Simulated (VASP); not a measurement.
# AlInSb2 (P-4m2) in VASP: further runs

The runs below take AlInSb2 through single point, with r2SCAN.

All numbers are computed with VASP 6.6.1; they aren't measurements. Logs are shortened: lines on timing, memory, paths and dates and some standing lists are left out, and cuts for length are marked.

**1. The cell of the first run**

The structure is tetragonal, space group P-4m2 (No. 115). Conventional cell: a = 4.439 Å, b = 4.439 Å, c = 6.158 Å, α = 90.00°, β = 90.00°, γ = 90.00°. Within 3.5 Å of Al (site symmetry -4m2) lie 4 Sb at 2.64 Å. In (site symmetry -4m2) has 4 Sb at 2.76 Å within 3.6 Å. Sb (site symmetry 2mm) has 2 Al at 2.64 Å and 2 In at 2.76 Å within 3.5 Å.

**2. Single point, r2SCAN (strain -0.015 along x and y, -0.030 along z)**

Contents of POSCAR:

```
AlInSb2
1.0
    4.4385730569      0.0000000000      0.0000000000
    0.0000000000      4.4385730569      0.0000000000
    0.0000000000      0.0000000000      6.1583583003
Al In Sb
1 1 2
Direct
    0.0000000000      0.0000000000      0.0000000000
    0.5000000000      0.5000000000      0.5000000000
    0.0000000000      0.5000000000      0.2333653700
    0.5000000000      0.0000000000      0.7666346300
```

Contents of INCAR.step1:

```
PREC     = Accurate       # precision mode
ENCUT    = 520            # plane-wave cutoff, eV
ISMEAR   = 0              # smearing method
SIGMA    = 0.05           # smearing width, eV
LREAL    = False          # projectors in reciprocal space
LASPH    = True           # aspherical terms in the spheres
NELM     = 100            # most SCF steps
NBANDS   = 21             # bands
GGA      = PE             # functional
ALGO     = Normal         # electronic algorithm
EDIFF    = 1E-4           # SCF threshold, eV
LWAVE    = True           # write WAVECAR
LCHARG   = False          # write CHGCAR
```

Contents of INCAR.step2:

```
PREC     = Accurate       # precision mode
ENCUT    = 520            # plane-wave cutoff, eV
EDIFF    = 1E-7           # SCF threshold, eV
ISMEAR   = 0              # smearing method
SIGMA    = 0.05           # smearing width, eV
LREAL    = False          # projectors in reciprocal space
LASPH    = True           # aspherical terms in the spheres
NELM     = 100            # most SCF steps
ALGO     = Normal         # electronic algorithm
ISIF     = 2              # what is computed and relaxed
LWAVE    = False          # write WAVECAR
LCHARG   = False          # write CHGCAR
METAGGA  = R2SCAN         # meta-GGA
LMIXTAU  = True         
NBANDS   = 21             # bands
ISTART   = 1
```

Contents of KPOINTS:

```
regular mesh
0
Gamma
  6 6 4
```

Potentials or basis: VASP PAW PBE potentials, release 64 (Al, In_d, Sb).

On the command line:

```bash
cat potpaw_PBE.64/Al/POTCAR potpaw_PBE.64/In_d/POTCAR potpaw_PBE.64/Sb/POTCAR > POTCAR
cp INCAR.step1 INCAR
mpirun -np 1 vasp_std > vasp.out
cp INCAR.step2 INCAR
mpirun -np 1 vasp_std > vasp.out
```

OUTCAR:

```text
PREC = Accurate
   ENCUT = 520
   EDIFF = 1E-7
   ISMEAR = 0
   LREAL = False
   LASPH = True
   NELM = 100
   ISIF = 2
   METAGGA = R2SCAN
   ISTART = 1

 ion  position               nearest neighbor table
   1  0.000  0.000  0.000-   3 2.64   4 2.64   3 2.64   4 2.64
   2  0.500  0.500  0.500-   3 2.76   4 2.76   4 2.76   3 2.76
   3  0.000  0.500  0.233-   1 2.64   1 2.64   2 2.76   2 2.76
   4  0.500  0.000  0.767-   1 2.64   1 2.64   2 2.76   2 2.76

  LATTYP: Found a simple tetragonal cell.
 ALAT       =     4.4385730569
 C/A-ratio  =     1.3874635432

  Lattice vectors:

 A1 = (   4.4385730569,   0.0000000000,   0.0000000000)
 A2 = (   0.0000000000,   4.4385730569,   0.0000000000)
 A3 = (   0.0000000000,   0.0000000000,   6.1583583003)

Analysis of symmetry for initial positions (statically):
=====================================================================
 Subroutine PRICEL returns:
 Original cell was already a primitive cell.

 Routine SETGRP: Setting up the symmetry group for a
 simple tetragonal supercell.

 Subroutine GETGRP returns: Found  8 space group operations
 (whereof  8 operations were pure point group operations)
 out of a pool of 16 trial point group operations.

The static configuration has the point symmetry D_2d.

Analysis of symmetry for dynamics (positions and initial velocities):
=====================================================================
 Subroutine PRICEL returns:
 Original cell was already a primitive cell.

 Routine SETGRP: Setting up the symmetry group for a
 simple tetragonal supercell.

 Subroutine GETGRP returns: Found  8 space group operations
 (whereof  8 operations were pure point group operations)
 out of a pool of 16 trial point group operations.

The dynamic configuration has the point symmetry D_2d.

 Subroutine INISYM returns: Found  8 space group operations
 (whereof  8 operations are pure point group operations),
 and found     1 'primitive' translations

----------------------------------------------------------------------------------------

                                     Primitive cell

  volume of cell :     121.3254

  direct lattice vectors                    reciprocal lattice vectors
     4.438573057  0.000000000  0.000000000     0.225297632  0.000000000  0.000000000
     0.000000000  4.438573057  0.000000000     0.000000000  0.225297632  0.000000000
     0.000000000  0.000000000  6.158358300     0.000000000  0.000000000  0.162380938

  length of vectors
     4.438573057  4.438573057  6.158358300     0.225297632  0.225297632  0.162380938

  position of ions in fractional coordinates (direct lattice)
     0.000000000  0.000000000  0.000000000
     0.500000000  0.500000000  0.500000000
     0.000000000  0.500000000  0.233365370
     0.500000000  0.000000000  0.766634630

  ion indices of the primitive-cell ions
   primitive index   ion index
                 1           1
                 2           2
                 3           3
                 4           4

----------------------------------------------------------------------------------------

 KPOINTS: regular mesh

Automatic generation of k-mesh.
 Grid dimensions read from file:
 generate k-points for:    6    6    4

 Generating k-lattice:

  Cartesian coordinates                     Fractional coordinates (reciprocal lattice)
     0.037549605  0.000000000  0.000000000     0.166666667  0.000000000  0.000000000
     0.000000000  0.037549605  0.000000000     0.000000000  0.166666667  0.000000000
     0.000000000  0.000000000  0.040595235     0.000000000  0.000000000  0.250000000

  Length of vectors
     0.037549605  0.037549605  0.040595235

  Shift w.r.t. Gamma in fractional coordinates (k-lattice)
     0.000000000  0.000000000  0.000000000

 Subroutine IBZKPT returns following result:
 ===========================================

 Found     30 irreducible k-points:

 Following reciprocal coordinates:
            Coordinates               Weight
  0.000000  0.000000  0.000000      1.000000
  0.166667  0.000000  0.000000      4.000000
  0.333333  0.000000  0.000000      4.000000
  0.500000  0.000000  0.000000      2.000000
  0.166667  0.166667  0.000000      4.000000
  0.333333  0.166667  0.000000      8.000000
[... 16 lines left out ...]
  0.333333  0.000000  0.500000      4.000000
  0.500000  0.000000  0.500000      2.000000
 [... further k-points ...]
   k-points           NKPTS =     30   k-points in BZ     NKDIM =     30   number of bands    NBANDS=     21
   number of dos      NEDOS =    301   number of ions     NIONS =      4
   total plane-waves  NPLWV =  62208
   dimension x,y,z NGX =    36 NGY =   36 NGZ =   48
   dimension x,y,z NGXF=    72 NGYF=   72 NGZF=   96
   ions per type =               1   1   2
   NGX,Y,Z   is equivalent  to a cutoff of  13.48, 13.48, 12.96 a.u.
   NGXF,Y,Z  is equivalent  to a cutoff of  26.97, 26.97, 25.92 a.u.
 SYSTEM =  unknown system
   PREC   = accura    normal or accurate (medium, high low for compatibility)
   ISTART =      1    job   : 0-new  1-cont  2-samecut
   ICHARG =      0    charge: 1-file 2-atom 10-const
   ISPIN  =      1    spin polarized calculation?
   LNONCOLLINEAR =      F non collinear calculations
   LSORBIT =      F    spin-orbit coupling
   LASPH  =      T    aspherical Exc in radial PAW
   ENCUT  =  520.0 eV  38.22 Ry    6.18 a.u.   8.25  8.25 11.45*2*pi/ulx,y,z
   NELM   =    100;   NELMIN=  2; NELMDL=  0     # of ELM steps
   EDIFF  = 0.1E-06   stopping-criterion for ELM
   LREAL  =      F    real-space projection
   EDIFFG = 0.1E-05   stopping-criterion for IOM
   NSW    =      0    number of steps for IOM
   IBRION =     -1    ionic relax: 0-MD 1-quasi-New 2-CG
   NFREE  =      0    steps in history (QN), initial steepest desc. (CG)
   ISIF   =      2    stress and relaxation
   ISYM   =      2    0-nonsym 1-usesym 2-fastsym
   POTIM  = 0.5000    time-step for ionic-motion
   TEBEG  =    0.0;   TEEND  =   0.0 temperature during run
   PSTRESS=    0.0 pullay stress
   NELECT =      26.0000    total number of electrons
   NUPDOWN=      -1.0000    fix difference up-down
   EMIN   =  10.00;   EMAX   =-10.00  energy-range for DOS
   EFERMI =   0.00;   METHOD = LEGACY
   ISMEAR =     0;   SIGMA  =   0.05  broadening in eV -4-tet -1-fermi 0-gaus
   EFERMI_NEDOS =   21; number of points for ismear=-14 and -15
   IALGO  =     38    algorithm
   IMIX   =      4    mixing-type and parameters
     AMIX     =   0.40;   BMIX     =  1.00
     AMIX_MAG =   1.60;   BMIX_MAG =  1.00
  volume/ion in A,a.u.               =      30.33       204.69
  Fermi-wavevector in a.u.,A,eV,Ry     =   0.979675  1.851317 13.058371  0.959763
  Thomas-Fermi vector in A             =   2.110546
   LORBIT       =      0    0 simple, 1 ext, 2 COOP (PROOUT), +10 PAW based schemes
   METAGGA = R2SCAN    functional components
   LHFCALC =     F    Hartree Fock is set to
   AEXX    =    0.0000 exact exchange contribution
   IVDW    =     0    specifies the selected vdW correction
   LEPSILON=     F    determine dielectric tensor
   LRPA    =     F    only Hartree local field effects (RPA)
 non-spin polarized calculation
 Gauss-broadening in eV      SIGMA  =   0.05
  energy-cutoff  :      520.00
  volume of cell :      121.33
 maximum number of plane-waves:      3292
 NGX is ok and might be reduce to    36
   NGX = 17   NGY = 17   NGZ = 23

 number of electron      25.9999998 magnetization

 Free energy of the ion-electron system (eV)
  ---------------------------------------------------
  ext. energy  EPLUGINS =         0.00000000
  ---------------------------------------------------
  free energy    TOTEN  =       -81.59058794 eV

  energy without entropy =      -81.59058794  energy(sigma->0) =      -81.59058794

 E-fermi :   5.4359     XC(G=0):  -9.3297

 val. band max:        5.1730505425   @ k =   0.0000   0.0000   0.0000
 cond. band min:       6.3405792191   @ k =   0.5000   0.5000   0.0000
 fundamental gap:      1.1675286766
 Fermi energy:         5.4359437396

 k-point     1 :       0.0000    0.0000    0.0000
  band No.  band energies     occupation
      1      -9.9006      2.00000
      2      -9.8207      2.00000
      3      -9.8207      2.00000
      4      -9.7442      2.00000
      5      -9.7270      2.00000
      6      -6.1938      2.00000
[... 13 lines left out ...]
     20      11.8891      0.00000
     21      13.1566      0.00000

 k-point     2 :       0.1667    0.0000    0.0000
  band No.  band energies     occupation
      1      -9.8942      2.00000
      2      -9.8302      2.00000
      3      -9.8200      2.00000
      4      -9.7417      2.00000
      5      -9.7297      2.00000
      6      -6.0079      2.00000
[... 13 lines left out ...]
     20      12.1587      0.00000
     21      12.7313      0.00000

 k-point     3 :       0.3333    0.0000    0.0000
  band No.  band energies     occupation
      1      -9.8851      2.00000
      2      -9.8456      2.00000
      3      -9.8188      2.00000
      4      -9.7362      2.00000
      5      -9.7352      2.00000
      6      -5.4840      2.00000
[... 13 lines left out ...]
     20      11.2686      0.00000
     21      11.8943      0.00000

 k-point     4 :       0.5000    0.0000    0.0000
  band No.  band energies     occupation
      1      -9.8847      2.00000
      2      -9.8494      2.00000
      3      -9.8181      2.00000
      4      -9.7380      2.00000
      5      -9.7330      2.00000
      6      -4.8018      2.00000
[... 13 lines left out ...]
     20      10.8046      0.00000
     21      10.9122      0.00000

 k-point     5 :       0.1667    0.1667    0.0000
  band No.  band energies     occupation
      1      -9.8887      2.00000
      2      -9.8369      2.00000
      3      -9.8200      2.00000
      4      -9.7397      2.00000
      5      -9.7327      2.00000
      6      -5.8239      2.00000
[... 13 lines left out ...]
     20      11.4637      0.00000
     21      11.5998      0.00000
[... 382 lines left out ...]
     20      11.2595      0.00000
     21      11.2595      0.00000

 k-point    22 :       0.1667    0.0000    0.5000
  band No.  band energies     occupation
      1      -9.8969      2.00000
      2      -9.8309      2.00000
      3      -9.8207      2.00000
      4      -9.7400      2.00000
      5      -9.7297      2.00000
      6      -5.2468      2.00000
[... 13 lines left out ...]
     20      10.5118      0.00000
     21      10.6884      0.00000

 k-point    23 :       0.3333    0.0000    0.5000
  band No.  band energies     occupation
      1      -9.8883      2.00000
      2      -9.8461      2.00000
      3      -9.8193      2.00000
      4      -9.7352      2.00000
      5      -9.7345      2.00000
      6      -4.9031      2.00000
[... 13 lines left out ...]
     20      11.3602      0.00000
     21      12.0161      0.00000

 k-point    24 :       0.5000    0.0000    0.5000
  band No.  band energies     occupation
      1      -9.8881      2.00000
      2      -9.8497      2.00000
      3      -9.8186      2.00000
      4      -9.7380      2.00000
      5      -9.7315      2.00000
      6      -4.6906      2.00000
[... 13 lines left out ...]
     20      11.7487      0.00000
     21      12.0988      0.00000

 [... further k-points ...]

------------------------ aborting loop because EDIFF is reached ----------------------------------------

  FORCE on cell =-STRESS in cart. coord.  units (eV):
  Direction    XX          YY          ZZ          XY          YZ          ZX
  --------------------------------------------------------------------------------------
  -------------------------------------------------------------------------------------
  Total        2.4327440      2.4327440      2.8962203      0.0000000      0.0000000      0.0000000
  in kB       32.1258991     32.1258991     38.2463922      0.0000000      0.0000000      0.0000000
  external PRESSURE =      34.1660635 kB  Pullay stress =       0.0000000 kB

 VOLUME and BASIS-vectors are now :
 -----------------------------------------------------------------------------
  energy-cutoff  :      520.00
  volume of cell :      121.33
      direct lattice vectors                 reciprocal lattice vectors
     4.438573057  0.000000000  0.000000000     0.225297632  0.000000000  0.000000000
     0.000000000  4.438573057  0.000000000     0.000000000  0.225297632  0.000000000
     0.000000000  0.000000000  6.158358300     0.000000000  0.000000000  0.162380938

 POSITION                                       TOTAL-FORCE (eV/Angst)
 -----------------------------------------------------------------------------------
      0.00000      0.00000      0.00000        -0.000000     -0.000000      0.000000
      2.21929      2.21929      3.07918         0.000000     -0.000000      0.000000
      0.00000      2.21929      1.43715        -0.000000      0.000000     -0.066536
      2.21929      0.00000      4.72121        -0.000000     -0.000000      0.066536
 -----------------------------------------------------------------------------------
    total drift:                                0.000000      0.000000      0.000000

  FREE ENERGIE OF THE ION-ELECTRON SYSTEM (eV)
  ---------------------------------------------------
  free  energy   TOTEN  =       -81.5905879367 eV

  energy  without entropy=      -81.5905879367  energy(sigma->0) =      -81.59058794
```

Run time: 1.9 min. Hardware: 1 thread of Intel Xeon 6975P-C (Granite Rapids), shared host; peak memory 0.3 GiB.

What came out:

* Free energy: -81.5906 eV
* Pressure: 3.4 GPa
* Largest force: 0.067 eV/Å
* Band gap on the k mesh: 1.17 eV (least direct gap 1.39 eV)

Forces on the atoms (eV/Å):
```
Al   0.000  0.000  0.000
In   0.000  0.000  0.000
Sb   0.000  0.000 -0.067
Sb   0.000  0.000  0.067
```

Levels at points of the mesh, in eV from the valence-band top:
```csv
k point,band 11,band 12,band 13,band 14,band 15,band 16
"(0.00, 0.00, 0.00)",-0.12,0.00,0.00,1.39,1.49,1.56
"(0.50, 0.00, 0.00)",-2.84,-1.50,-0.95,2.25,2.94,4.79
"(0.50, 0.50, 0.00)",-2.39,-2.39,-2.26,1.17,1.50,1.50
"(0.00, 0.00, 0.50)",-1.91,-1.34,-1.34,1.57,1.85,3.15
"(0.50, 0.00, 0.50)",-1.03,-0.92,-0.83,1.19,1.47,3.85
"(0.50, 0.50, 0.50)",-3.12,-2.98,-2.98,4.43,4.43,4.48
```

Caveat: the cell differs from its parent crystal (strain -0.015 along x and y, -0.030 along z); the cell stands under pressure; the PAW data sets were made with another functional, which shifts forces and pressure a little; spin-orbit coupling is left out, which moves the levels of the heavy elements.

**3. Single point, r2SCAN (strain -0.030 along x and y, +0.015 along z)**

Contents of POSCAR:

```
AlInSb2
1.0
    4.3709805738      0.0000000000      0.0000000000
    0.0000000000      4.3709805738      0.0000000000
    0.0000000000      0.0000000000      6.4440553348
Al In Sb
1 1 2
Direct
    0.0000000000      0.0000000000      0.0000000000
    0.5000000000      0.5000000000      0.5000000000
    0.0000000000      0.5000000000      0.2333653700
    0.5000000000      0.0000000000      0.7666346300
```

Contents of INCAR.step1:

```
SYSTEM = AlInSb2
  ALGO = Normal
  EDIFF = 1E-4
  ENCUT = 520
  GGA = PE
  ISMEAR = 0
  LASPH = .TRUE.
  LCHARG = .FALSE.
  LREAL = .FALSE.
  LWAVE = .TRUE.
  NBANDS = 21
  NELM = 100
  PREC = Accurate
  SIGMA = 0.05
```

Contents of INCAR.step2:

```
SYSTEM = AlInSb2
  ALGO = Normal
  EDIFF = 1E-6
  ENCUT = 520
  ISIF = 2
  ISMEAR = 0
  ISTART = 1
  LASPH = .TRUE.
  LCHARG = .FALSE.
  LMIXTAU = .TRUE.
  LREAL = .FALSE.
  LWAVE = .FALSE.
  METAGGA = R2SCAN
  NBANDS = 21
  NELM = 100
  PREC = Accurate
  SIGMA = 0.05
```

Contents of KPOINTS:

```
k-points
0
G
  6 6 4
  0 0 0
```

Potentials or basis: VASP PAW PBE potentials, release 64 (Al, In_d, Sb).

On the command line:

```bash
cat potpaw_PBE.64/Al/POTCAR potpaw_PBE.64/In_d/POTCAR potpaw_PBE.64/Sb/POTCAR > POTCAR
cp INCAR.step1 INCAR
mpirun -np 1 vasp_std > vasp.out
cp INCAR.step2 INCAR
mpirun -np 1 vasp_std > vasp.out
```

Run time: 100 s. Hardware: 1 thread of Intel Xeon 6975P-C (Granite Rapids), shared host; peak memory 0.3 GiB.

Results (log left out):

| Item | Value |
| --- | --- |
| Free energy | -81.6087 eV |
| Pressure | 2.5 GPa |
| Band gap on the k mesh | 0.88 eV (least direct gap 1.16 eV) |

Stress tensor (GPa, compression positive):
```
3.06 0.00 0.00
0.00 3.06 0.00
0.00 0.00 1.36
```

Levels at points of the mesh, in eV from the valence-band top:
```
           k point  band 9  band 10  band 11  band 12  band 13  band 14  band 15  band 16  band 17  band 18
(0.00, 0.00, 0.00)   -2.40    -2.40    -0.39     0.00     0.00     1.16     1.64     1.72     3.19     3.19
(0.50, 0.00, 0.00)   -4.94    -3.31    -3.06    -1.34    -0.77     2.43     3.06     4.68     4.70     4.82
(0.50, 0.50, 0.00)   -5.95    -2.71    -2.55    -2.55    -2.45     0.88     1.31     1.31     1.90     8.88
(0.00, 0.00, 0.50)   -3.45    -1.80    -1.80    -1.22    -1.22     1.71     2.06     3.04     3.34     5.64
(0.50, 0.00, 0.50)   -5.76    -1.32    -1.32    -1.25    -0.68     0.95     1.37     3.50     4.00     4.13
(0.50, 0.50, 0.50)   -5.84    -3.37    -3.19    -3.02    -3.02     3.85     3.97     3.97     4.20     4.46
```

Caveat: the cell differs from its parent crystal (strain -0.030 along x and y, +0.015 along z); the PAW data sets were made with another functional, which shifts forces and pressure a little; spin-orbit coupling is left out, which moves the levels of the heavy elements. A k mesh can miss the band edges.
